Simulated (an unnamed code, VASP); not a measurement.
# MgO (Periclase): VASP beside the unnamed code

Wanted: the spread between two codes on one cell, functional and k mesh. The cell is taken from a series of runs on this material, whose earlier steps may have relaxed, scaled, displaced or heated it; both programs get it as it stands.

Calculated with the unnamed code; plane waves, with VASP 6.6.1 beside it; PBE0.

## Step 1: The structure

Symmetry: Fm-3m, No. 225, cubic system. The conventional cell has a = 4.217 Å, b = 4.217 Å, c = 4.217 Å, α = 90.00°, β = 90.00°, γ = 90.00°. Nearest to Mg lie 6 O at 2.11 Å. O has 6 Mg at 2.11 Å nearest. Farther neighbours and most contacts between anions are not listed.

Coordinates:

```
Mg O
1.0
     0.00000    2.10850    2.10850
     2.10850    0.00000    2.10850
     2.10850    2.10850    0.00000
Mg O
1 1
Direct
  0.00000 0.00000 0.00000
  0.50000 0.50000 0.50000
```

## Step 2: VASP: single point, PBE0

A single point takes one fixed geometry, so differences don't come from the geometry; what else differs is listed under the comparison.

Lines of VASP's logs that name or quote its potential files are left out.

The run reads the wave functions of an earlier VASP run, which isn't shown here.

File INCAR:

```
SYSTEM = MgO
PREC = Accurate
ENCUT = 520
EDIFF = 1E-06
NELM = 100
ISMEAR = 0
SIGMA = 0.01
LREAL = .FALSE.
ALGO = Normal
LHFCALC = .TRUE.
AEXX = 0.25
GGA = PE
LASPH = .TRUE.
NBANDS = 10
PRECFOCK = Fast
LORBIT = 11
LWAVE = .FALSE.
LCHARG = .FALSE.
KPAR = 8
ISIF = 2
```

File POSCAR:

```
MgO
1.0
    0.0000000000      2.1085000000      2.1085000000
    2.1085000000      0.0000000000      2.1085000000
    2.1085000000      2.1085000000      0.0000000000
Mg O
1 1
Direct
    0.0000000000      0.0000000000      0.0000000000
    0.5000000000      0.5000000000      0.5000000000
```

File KPOINTS:

```
Automatic mesh
0
Gamma
6 6 6
0 0 0
```

PAW data sets: Mg and O (PBE family, release 64).

On the command line:

```console
mpirun -np 8 vasp_std
```

Numbers of over 12 decimals in the logs are rounded to 6 here.

The log of the run:

```text
[banner, memory and clock lines left out]
running    8 mpi-ranks, on    1 nodes
 distrk:  each k-point on    1 cores,    8 groups
 distr:  one band on    1 cores,    1 groups

 POSCAR found type information on POSCAR MgO
 POSCAR found :  2 types and       2 ions
|                                                                             |
|           W    W    AA    RRRRR   N    N  II  N    N   GGGG   !!!           |
|           W    W   A  A   R    R  NN   N  II  NN   N  G    G  !!!           |
|           W    W  A    A  R    R  N N  N  II  N N  N  G       !!!           |
|           W WW W  AAAAAA  RRRRR   N  N N  II  N  N N  G  GGG   !            |
|           WW  WW  A    A  R   R   N   NN  II  N   NN  G    G                |
|           W    W  A    A  R    R  N    N  II  N    N   GGGG   !!!           |
|                                                                             |
|     For optimal performance we recommend to set                             |
|       NCORE = 2 up to number-of-cores-per-socket                            |
|     NCORE specifies how many cores store one orbital (NPAR=cpu/NCORE).      |
|     This setting can greatly improve the performance of VASP for DFT.       |
|     The default, NCORE=1 might be grossly inefficient on modern             |
|     multi-core architectures or massively parallel machines. Do your        |
|     Unfortunately you need to use the default for GW and RPA                |
|     calculations (for HF NCORE is supported but not extensively tested      |
|     yet).                                                                   |
|                                                                             |

 LDA part: xc-table for (Slater+PW92), standard interpolation
 found WAVECAR, reading the header
 POSCAR, INCAR and KPOINTS ok, starting setup
 FFT: planning ... GRIDC
 FFT: planning ... GRID_SOFT
 FFT: planning ... GRID
 reading WAVECAR
 the WAVECAR file was read successfully
 initial charge from wavefunction
 entering main loop
       N       E                     dE             d eps       ncg     rms          rms(c)
DAV:   1    -0.147894873232E+02   -0.14789E+02   -0.32470E-01   320   0.399E+00    0.276E-01
DAV:   2    -0.147916199286E+02   -0.21326E-02   -0.34848E-03   336   0.471E-01    0.196E-01
DAV:   3    -0.147911315055E+02    0.48842E-03   -0.55135E-04   334   0.148E-01    0.127E-01
DAV:   4    -0.147909934484E+02    0.13806E-03   -0.85620E-05   324   0.705E-02    0.794E-02
DAV:   5    -0.147909405148E+02    0.52934E-04   -0.17566E-05   326   0.512E-02    0.454E-02
DAV:   6    -0.147909230603E+02    0.17454E-04   -0.75144E-06   324   0.329E-02    0.255E-02
DAV:   7    -0.147909172563E+02    0.58040E-05   -0.21772E-06   324   0.170E-02    0.149E-02
DAV:   8    -0.147909153011E+02    0.19552E-05   -0.87647E-07   160   0.986E-03    0.891E-03
DAV:   9    -0.147909146594E+02    0.64165E-06   -0.35102E-07   160   0.686E-03
   1 F= -.14790915E+02 E0= -.14790915E+02  d E =-.184538E-18
```

OUTCAR, selected parts (step 2):

```text
ion  position               nearest neighbor table
   1  0.000  0.000  0.000-   2 2.11   2 2.11   2 2.11   2 2.11   2 2.11   2 2.11
   2  0.500  0.500  0.500-   1 2.11   1 2.11   1 2.11   1 2.11   1 2.11   1 2.11

  LATTYP: Found a face centered cubic cell.
 ALAT       =     4.2170000000

 Subroutine GETGRP returns: Found 48 space group operations
 (whereof 48 operations were pure point group operations)

The static configuration has the point symmetry O_h .

 Found     16 irreducible k-points:

   k-points           NKPTS =     16   k-points in BZ     NKDIM =    216   number of bands    NBANDS=     10

   dimension x,y,z NGX =    24 NGY =   24 NGZ =   24
   dimension x,y,z NGXF=    48 NGYF=   48 NGZF=   48

   ENCUT  =  520.0 eV  38.22 Ry    6.18 a.u.   5.54  5.54  5.54*2*pi/ulx,y,z

   NELECT =       8.0000    total number of electrons

 k-points in reciprocal lattice and weights: Automatic mesh
   0.00000000  0.00000000  0.00000000       0.005
   0.16666667  0.00000000  0.00000000       0.037
   0.33333333  0.00000000  0.00000000       0.037
   0.50000000  0.00000000  0.00000000       0.019
   0.16666667  0.16666667  0.00000000       0.028
   0.33333333  0.16666667  0.00000000       0.111
   0.50000000  0.16666667  0.00000000       0.111
  -0.33333333  0.16666667  0.00000000       0.111
  -0.16666667  0.16666667  0.00000000       0.056
[...]
-0.33333333  0.33333333  0.16666667       0.111
  -0.33333333  0.50000000  0.16666667       0.056

  exchange ACFDT corr.  =         0.00000000  see jH, gK, PRB 81, 115126

 average (electrostatic) potential at core
       1 -30.4065       2 -63.0153

 E-fermi :   1.5735

 k-point     1 :       0.0000    0.0000    0.0000
  band No.  band energies     occupation
      1     -17.3088      2.00000
      2       1.5154      2.00000
      3       1.5154      2.00000
      4       1.5155      2.00000
      5       8.6764      0.00000
      6      20.0356      0.00000
      7      20.0356      0.00000
      8      20.0356      0.00000
      9      23.9198      0.00000
    ...

 k-point     2 :       0.1667    0.0000    0.0000
  band No.  band energies     occupation
      1     -17.0126      2.00000
      2      -0.0567      2.00000
      3       1.3250      2.00000
      4       1.3250      2.00000
      5      10.1527      0.00000
      6      17.6719      0.00000
      7      20.6406      0.00000
      8      20.6406      0.00000
      9      24.5982      0.00000
    ...

 k-point     3 :       0.3333    0.0000    0.0000
  band No.  band energies     occupation
      1     -16.3485      2.00000
      2      -2.3974      2.00000
      3       0.9691      2.00000
      4       0.9691      2.00000
      5      11.7302      0.00000
      6      16.6761      0.00000
      7      20.8634      0.00000
      8      20.8634      0.00000
      9      25.3581      0.00000
    ...

  Total       -0.2500220     -0.2500220     -0.2500220      0.0000000      0.0000000     -0.0000000
  in kB      -21.3667304    -21.3667304    -21.3667304      0.0000000      0.0000000     -0.0000000
  external PRESSURE =     -21.3667304 kB  Pullay stress =       0.0000000 kB

  energy-cutoff  :      520.00
  volume of cell :       18.75
      direct lattice vectors                 reciprocal lattice vectors
     0.000000000  2.108500000  2.108500000    -0.237135404  0.237135404  0.237135404
     2.108500000  0.000000000  2.108500000     0.237135404 -0.237135404  0.237135404
     2.108500000  2.108500000  0.000000000     0.237135404  0.237135404 -0.237135404

 POSITION                                       TOTAL-FORCE (eV/Angst)
 -----------------------------------------------------------------------------------
      0.00000      0.00000      0.00000         0.000000     -0.000000      0.000000
      2.10850      2.10850      2.10850        -0.000000      0.000000     -0.000000
 -----------------------------------------------------------------------------------
    total drift:                                0.000000      0.000000      0.000000

  FREE ENERGIE OF THE ION-ELECTRON SYSTEM (eV)
  ---------------------------------------------------
  free  energy   TOTEN  =       -14.7909146594 eV

  energy  without entropy=      -14.7909146594  energy(sigma->0) =      -14.79091466

 total charge
# of ion       s       p       d       tot
------------------------------------------
    1        0.143   0.176   0.077   0.396
    2        1.547   3.584   0.000   5.130
--------------------------------------------------
tot          1.690   3.760   0.077   5.527

[... 3 further parts left out ...]
```

The run ends at a pressure of -2.14 GPa.

## Step 3: unnamed code: single point, PBE0

The unnamed code runs on its default PAW (the set named soft_2) files.

The same cell, functional and mesh now go to the unnamed code, which takes its cutoff from its data sets.

File input.yaml:

```yaml
crystal:
  lattice:
    - [0.0, 2.1085, 2.1085]
    - [2.1085, 0.0, 2.1085]
    - [2.1085, 2.1085, 0.0]
  atoms:
    - { symbol: Mg, position: [0.0, 0.0, 0.0] }
    - { symbol: O, position: [0.5, 0.5, 0.5] }
kpoints:
  mp_grid: { grid: [6, 6, 6] }
  band_path:
    path:
      - [0.0, 0.0, 0.0]
      - [0.5, 0.0, 0.5]
      - [0.625, 0.25, 0.625]
      - [0.375, 0.375, 0.75]
      - [0.5, 0.5, 0.5]
      - [0.5, 0.25, 0.75]
    npoints: 1
hamiltonian:
  xc: pbe0
scf:
  occupations: { method: fixed }
  n_extra_bands: 4
output:
  eigenvalues: true
```

On the command line:

```console
dft run input.yaml --threads 3 --pin off --max-ram 92160MiB --backend cuda --devices 1 --max-vram 13GiB --events-out ev --progress --plain --runs-dir out
```

The log of the run:

```text
scf.n_extra_bands = 4 over 8 filled bands (N_el = 16.0): the run solves 12 bands
GPUs: using 1 of 1 available (devices: 1).
Engine: dft, x86_64-unknown-linux-gnu
Pseudopotentials: kind: paw
Pseudopotential: Mg, paw, valence charge 10, recommended cutoff 420 eV (normal), Mg.paw
Pseudopotential: O, paw, valence charge 6, recommended cutoff 420 eV (normal), O.paw
Functional definition: PBE0
  parameter a = 0.25
  parameter kappa = 0.804
  parameter beta = 0.066725
  exchange = (1 - a)*pbe_x(kappa = kappa, mu = beta*pi^2/3) + a*exact_x
  correlation = pbe_c(beta = beta)
davidson cushion auto → on  (no smearing: the cushion is to keep the highest requested band from converging to the state above it; pin scf.eigensolver.cushion to override)
device memory: the entry about to start is reckoned to put 0.4 GiB on a device that reports 38.0 GiB free (of which the cap on the GPU budget leaves the run 13.0 GiB)
GPU FFT provider: cuFFT
GPU libraries: cuBLAS 13.8.2, cuFFT 12.4.0, cuSOLVER 12.3.4
Crystal: 2 atoms, lattice volume = 18.748 Å³
Basis set: ecut = 420 eV, 339 PW (Γ)
Bands: 12, of which v1, the nominal top of the filled ones, is band 8 counted from 1 (7 counted from 0)
Symmetry: 48 space group operations
Space group: Fm-3m (ITA 225), of the structure as read, at distance tolerance 2.7e-5 Å
k-points: 16 of 216
Non-local potential: Mg, projectors of the file, l = 0: 3, l = 1: 2, l = 2: 1
Non-local potential: O, projectors of the file, l = 0: 2, l = 1: 2, l = 2: 1
PAW form: soft (Blöchl's): semilocal exchange-correlation on the pseudo side does not see the compensation charge
PAW frozen core: Mg, regenerated for the run's functional, and the local potential with it (the file was generated under x = pbe(κ = 0.804, μ = 0.219515), c = pbe(β = 0.066725))
PAW frozen core: O, regenerated for the run's functional, and the local potential with it (the file was generated under x = pbe(κ = 0.804, μ = 0.219515), c = pbe(β = 0.066725))
PAW one-centre angular grid: Mg, 110 points (default); XC on 64 Gauss nodes
PAW one-centre angular grid: O, 110 points (default); XC on 64 Gauss nodes
Initial density: superposition of atomic densities (neutral atoms: chi_scale 0, normalization atom), corrected by the library's trained network
Initial wavefunctions: pseudopotential atomic-orbital guess
GPU buffer pool allocated for 8000 grid points (all kernels)
GPU transforms: local potential and band sums: pruned to the plane-wave sphere, on 20×20×20
Functional: x = pbe(κ = 0.804, μ = 0.219515), c = pbe(β = 0.066725), warm-up for x = 0.75 pbe(κ = 0.804, μ = 0.219515) + 0.25 exact, c = pbe(β = 0.066725)
SCF iter   1: F=—  HF=-2494.132959 eV  |F-HF|=—  |Δ(HF+E_count)|=         —  Δρ=5.98e-4  dr2=1.81e-5  ethr=1.77e-3  ⟨swp⟩=2.3  Hψ=1371  notcnv=0
preconditioner: auto → none  [insulator: Δε(μ)=4.707 eV  Ē_g=18.518 eV  n_scr=8 (ndim 8)  ℏωp=24.3 eV  f_vac=0.000]
SCF iter   2: F=-2494.133121 eV  HF=-2494.133082 eV  |F-HF|=3.85e-5  |Δ(HF+E_count)|=   1.23e-4  Δρ=2.94e-4  dr2=3.28e-6  ethr=1.13e-7  ⟨swp⟩=4.4  Hψ=652  notcnv=0  defer=2
SCF 1 stopped early in 2 iterations: F = -2494.133121 eV  dr2 = 3.28e-6
  greatest PAW one-centre occupation: 1.000 electrons in one spin orbital (limit 2), on the Mg atom at site 0 (counted from 0), in its partial waves of l = 0
device memory: the entry about to start is reckoned to put 1.1 GiB on a device that reports 38.0 GiB free (of which the cap on the GPU budget leaves the run 13.0 GiB)
GPU FFT provider: cuFFT
GPU libraries: cuBLAS 13.8.2, cuFFT 12.4.0, cuSOLVER 12.3.4
Initial density: handed on by an earlier stage of this run
Initial wavefunctions: those handed on with the density
GPU buffer pool allocated for 8000 grid points (all kernels)
GPU transforms: local potential and band sums: pruned to the plane-wave sphere, on 20×20×20
Functional: x = 0.75 pbe(κ = 0.804, μ = 0.219515) + 0.25 exact, c = pbe(β = 0.066725)
Exchange kernel: α = 0.2500, full range, Wigner–Seitz truncation, v(0) = 8807.4160 eV·Å³, q-mesh 6×6×6, nearest image of the exchange supercell L = 17.89 Å, pair-density grid 12×12×12, without the augmentation charges, whose exchange is taken in its separable form by FFT convolution over the k-point mesh (sized by the pseudopotential files, 18×18×18 at the most), smooth part of the exact exchange by density-matrix convolution in up to 856.6 MiB of GPU memory as planned if the GPU has room (build and FFT work areas not counted)
Frozen-core exchange: fock
SCF iter   1: F=—  HF=-2494.599115 eV  |F-HF|=—  |Δ(HF+E_count)|=         —  Δρ=7.36e-3  dr2=5.81e-3  ethr=2.05e-7  ⟨swp⟩=6.2  Hψ=984  notcnv=0
preconditioner: auto → none  [insulator: Δε(μ)=7.149 eV  Ē_g=21.837 eV  n_scr=8 (ndim 8)  ℏωp=24.3 eV  f_vac=0.000]
SCF iter   2: F=—  HF=-2494.596915 eV  |F-HF|=—  |Δ(HF+E_count)|=   2.20e-3  Δρ=3.76e-3  dr2=1.32e-3  ethr=2.05e-7  ⟨swp⟩=3.9  Hψ=692  notcnv=0
SCF iter   3: F=—  HF=-2494.600703 eV  |F-HF|=—  |Δ(HF+E_count)|=   3.79e-3  Δρ=1.65e-3  dr2=5.66e-4  ethr=2.05e-7  ⟨swp⟩=4.0  Hψ=706  notcnv=0
SCF iter   4: F=—  HF=-2494.600545 eV  |F-HF|=—  |Δ(HF+E_count)|=   1.58e-4  Δρ=3.65e-4  dr2=2.41e-5  ethr=2.05e-7  ⟨swp⟩=3.7  Hψ=663  notcnv=0
SCF iter   5: F=—  HF=-2494.600587 eV  |F-HF|=—  |Δ(HF+E_count)|=   4.23e-5  Δρ=1.44e-4  dr2=5.47e-6  ethr=1.04e-7  ⟨swp⟩=3.0  Hψ=504  notcnv=0
iter 6 solved again at ethr=8.73e-10 eV; its pass at ethr=2.78e-8 eV (dr2=1.40e-7 eV) is discarded
SCF iter   6: F=-2494.600586 eV  HF=-2494.600586 eV  |F-HF|=4.65e-8  |Δ(HF+E_count)|=   5.08e-7  Δρ=3.17e-5  dr2=1.16e-6  ethr=8.73e-10  ⟨swp⟩=3.0  Hψ=964  notcnv=0
SCF 2 stopped early in 6 iterations: F = -2494.600586 eV  dr2 = 1.16e-6
hybrid outer 1: dexx = +4.389e-3 eV, tail = 4.79e-5 eV
GPU FFT provider: cuFFT
GPU libraries: cuBLAS 13.8.2, cuFFT 12.4.0, cuSOLVER 12.3.4
GPU buffer pool allocated for 8000 grid points (all kernels)
GPU transforms: local potential and band sums: pruned to the plane-wave sphere, on 20×20×20
Exchange kernel: α = 0.2500, full range, Wigner–Seitz truncation, v(0) = 8807.4160 eV·Å³, q-mesh 6×6×6, nearest image of the exchange supercell L = 17.89 Å, pair-density grid 12×12×12, without the augmentation charges, whose exchange is taken in its separable form by FFT convolution over the k-point mesh (sized by the pseudopotential files, 18×18×18 at the most), smooth part of the exact exchange by density-matrix convolution in up to 856.6 MiB of GPU memory as planned if the GPU has room (build and FFT work areas not counted)
Frozen-core exchange: fock
SCF iter   1: F=—  HF=-2494.600606 eV  |F-HF|=—  |Δ(HF+E_count)|=         —  Δρ=1.19e-4  dr2=2.43e-6  ethr=1.50e-6  ⟨swp⟩=2.0  Hψ=448  notcnv=0
preconditioner: auto → none  [insulator: Δε(μ)=7.188 eV  Ē_g=21.823 eV  n_scr=8 (ndim 8)  ℏωp=24.3 eV  f_vac=0.000]
iter 2 solved again at ethr=5.59e-11 eV; its pass at ethr=1.45e-8 eV (dr2=8.94e-9 eV) is discarded
SCF iter   2: F=-2494.600606 eV  HF=-2494.600606 eV  |F-HF|=1.10e-8  |Δ(HF+E_count)|=   7.54e-7  Δρ=1.30e-5  dr2=5.16e-8  ethr=5.59e-11  ⟨swp⟩=3.4  Hψ=1108  notcnv=0
SCF 3 converged in 2 iterations: F = -2494.600606 eV  dr2 = 5.16e-8
hybrid outer 2: dexx = +1.859e-7 eV, tail = 1.25e-7 eV, Δε = 3.82e-3 eV (about 4.36e-4 eV left of the loop's levels)
device memory: the entry about to start is reckoned to put 0.3 GiB on a device that reports 37.8 GiB free (of which the cap on the GPU budget leaves the run 13.0 GiB)
NSCF: frozen V_eff on 6 k-points
hybrid SCF converged: 2 outer / 8 inner (+2 warm-up), last move |dexx| = 1.86e-7 eV, tail = 1.25e-7 eV
Stability not checked: this state was not tested for a lower state beside it, because the functional holds exact exchange (a hybrid, or Hartree-Fock), whose exchange loop this test does not read (fock_operator; see scf.lower_state_search)
Free energy (F): -2494.600606 eV
Frozen-core exchange: fock
Harris-Foulkes:  -2494.600606 eV  (|F-HF|=1.10e-8)
Internal energy: -2494.600606 eV  (E = F + TS)
E sigma→0 (E₀):  -2494.600606 eV
Fermi energy:    6.447450 eV
--- Per-component energies (eV) ---
  E_band       = -347.325020
  E_kinetic    = 256.729716
  E_local      = -1605.117751  (includes V_loc(G=0)·N_el)
  E_nonlocal   = 141.222208
  E_hartree    = 556.127544
  E_xc         = -81.347272
  E_vxc        = -104.213217  (∫ρ·V_xc dr)
  E_exx        = -78.176942  (= α·E_x^exact, valence–valence)
  E_paw        = -396.123930  (= ΣΔE_a)
  E_vpaw       = 8.148395  (= ΣTr[D̂ρ^β])
  E_aug_tail   = 0.002500  (compensation charges beyond the density's cutoff)
  E_ewald      = -1287.856876
  E_core_change = -0.059803  (= ΣΔE_core)
  E_smearing   = -0.000000  (= −TS)
  E_closure    = -0.000000  (closes the sum)
  Σ components = -2494.600606   (vs F -2494.600606, Δ=0.00e0)
--- Band table (eV; the first three rows and the last of 16) ---
  k-point 0: bands = [... 4 lower, -12.3728, 6.4475, 6.4475, 6.4475, 13.6340, 24.9920, 24.9920, 24.9920]
  k-point 1: bands = [... 4 lower, -12.0674, 4.8785, 6.2563, 6.2563, 15.1104, 22.6131, 25.5991, 25.5991]
  k-point 2: bands = [... 4 lower, -11.3854, 2.5423, 5.9005, 5.9005, 16.6856, 21.6233, 25.8521, 25.8521]
  k-point 15: bands = [... 4 lower, -10.7148, 2.6454, 4.0491, 4.6544, 19.6266, 20.6477, 21.8304, 25.9441]
```

Elapsed: 7.7 s, on 1 × NVIDIA H100 80GB HBM3 (shared by up to 6 runs) with 3 threads of AMD EPYC 7R13 (Zen 3), shared host; peak memory 1 GiB.

Reading the cycles: dr2 is the Hartree energy of the density residual (eV), the measure of convergence; HF is the Harris–Foulkes estimate of the energy, which meets the free energy F at convergence.

## Step 4: Side by side

Known differences besides the potentials themselves: exact exchange at q = 0 is treated differently, which shows on coarse meshes; VASP keeps PBE cores, the unnamed code makes them for the functional; fixed occupations in the unnamed code, narrow Gaussian smearing in VASP; the data sets hold 16 valence electrons in the unnamed code (on its default PAW (the set named soft_2) files) and 8 in VASP; the cutoff is 420 eV in the unnamed code and 520 eV in VASP; VASP takes a coarser grid for exact exchange (PRECFOCK = Fast). Total energies have different zeros and are not compared.

Both answers:

| quantity | unnamed code | VASP | difference |
| --- | --- | --- | --- |
| gap on the k mesh (eV) | 7.187 | 7.161 | +0.026 |

A gap on the mesh is an upper bound, since the band edges may lie between its points.

## Step 5: Outcome

```json
{
  "difference in gap on the k mesh (single point, PBE0)": "0.026 eV"
}
```

**Reading.** The difference in gap on the k mesh is 0.026 eV (single point, PBE0), within the 0.08 eV picked in this series as the mark of a large difference. The data sets hold unlike numbers of valence electrons (16 in the unnamed code and 8 in VASP), so part of the differences may come from the potentials. Such differences can come from data sets, numerical settings and the points named under the comparisons, not from the functional's error against experiment.

[Lines on the potential files, build, host, timing and source positions are cut from VASP's logs without a mark.]

[Logs are printed without paths, hosts, clocks, repeated set-up lines and the standing remarks that a program may print on its own settings, such as how far it seeks lower states.]

[Hosts, paths, dates, database ids (printed as entryN), source tags and the programs' standing remarks are cut or masked in the printed files.]

[VASP runs that did not converge can be left out without a line of their own.]
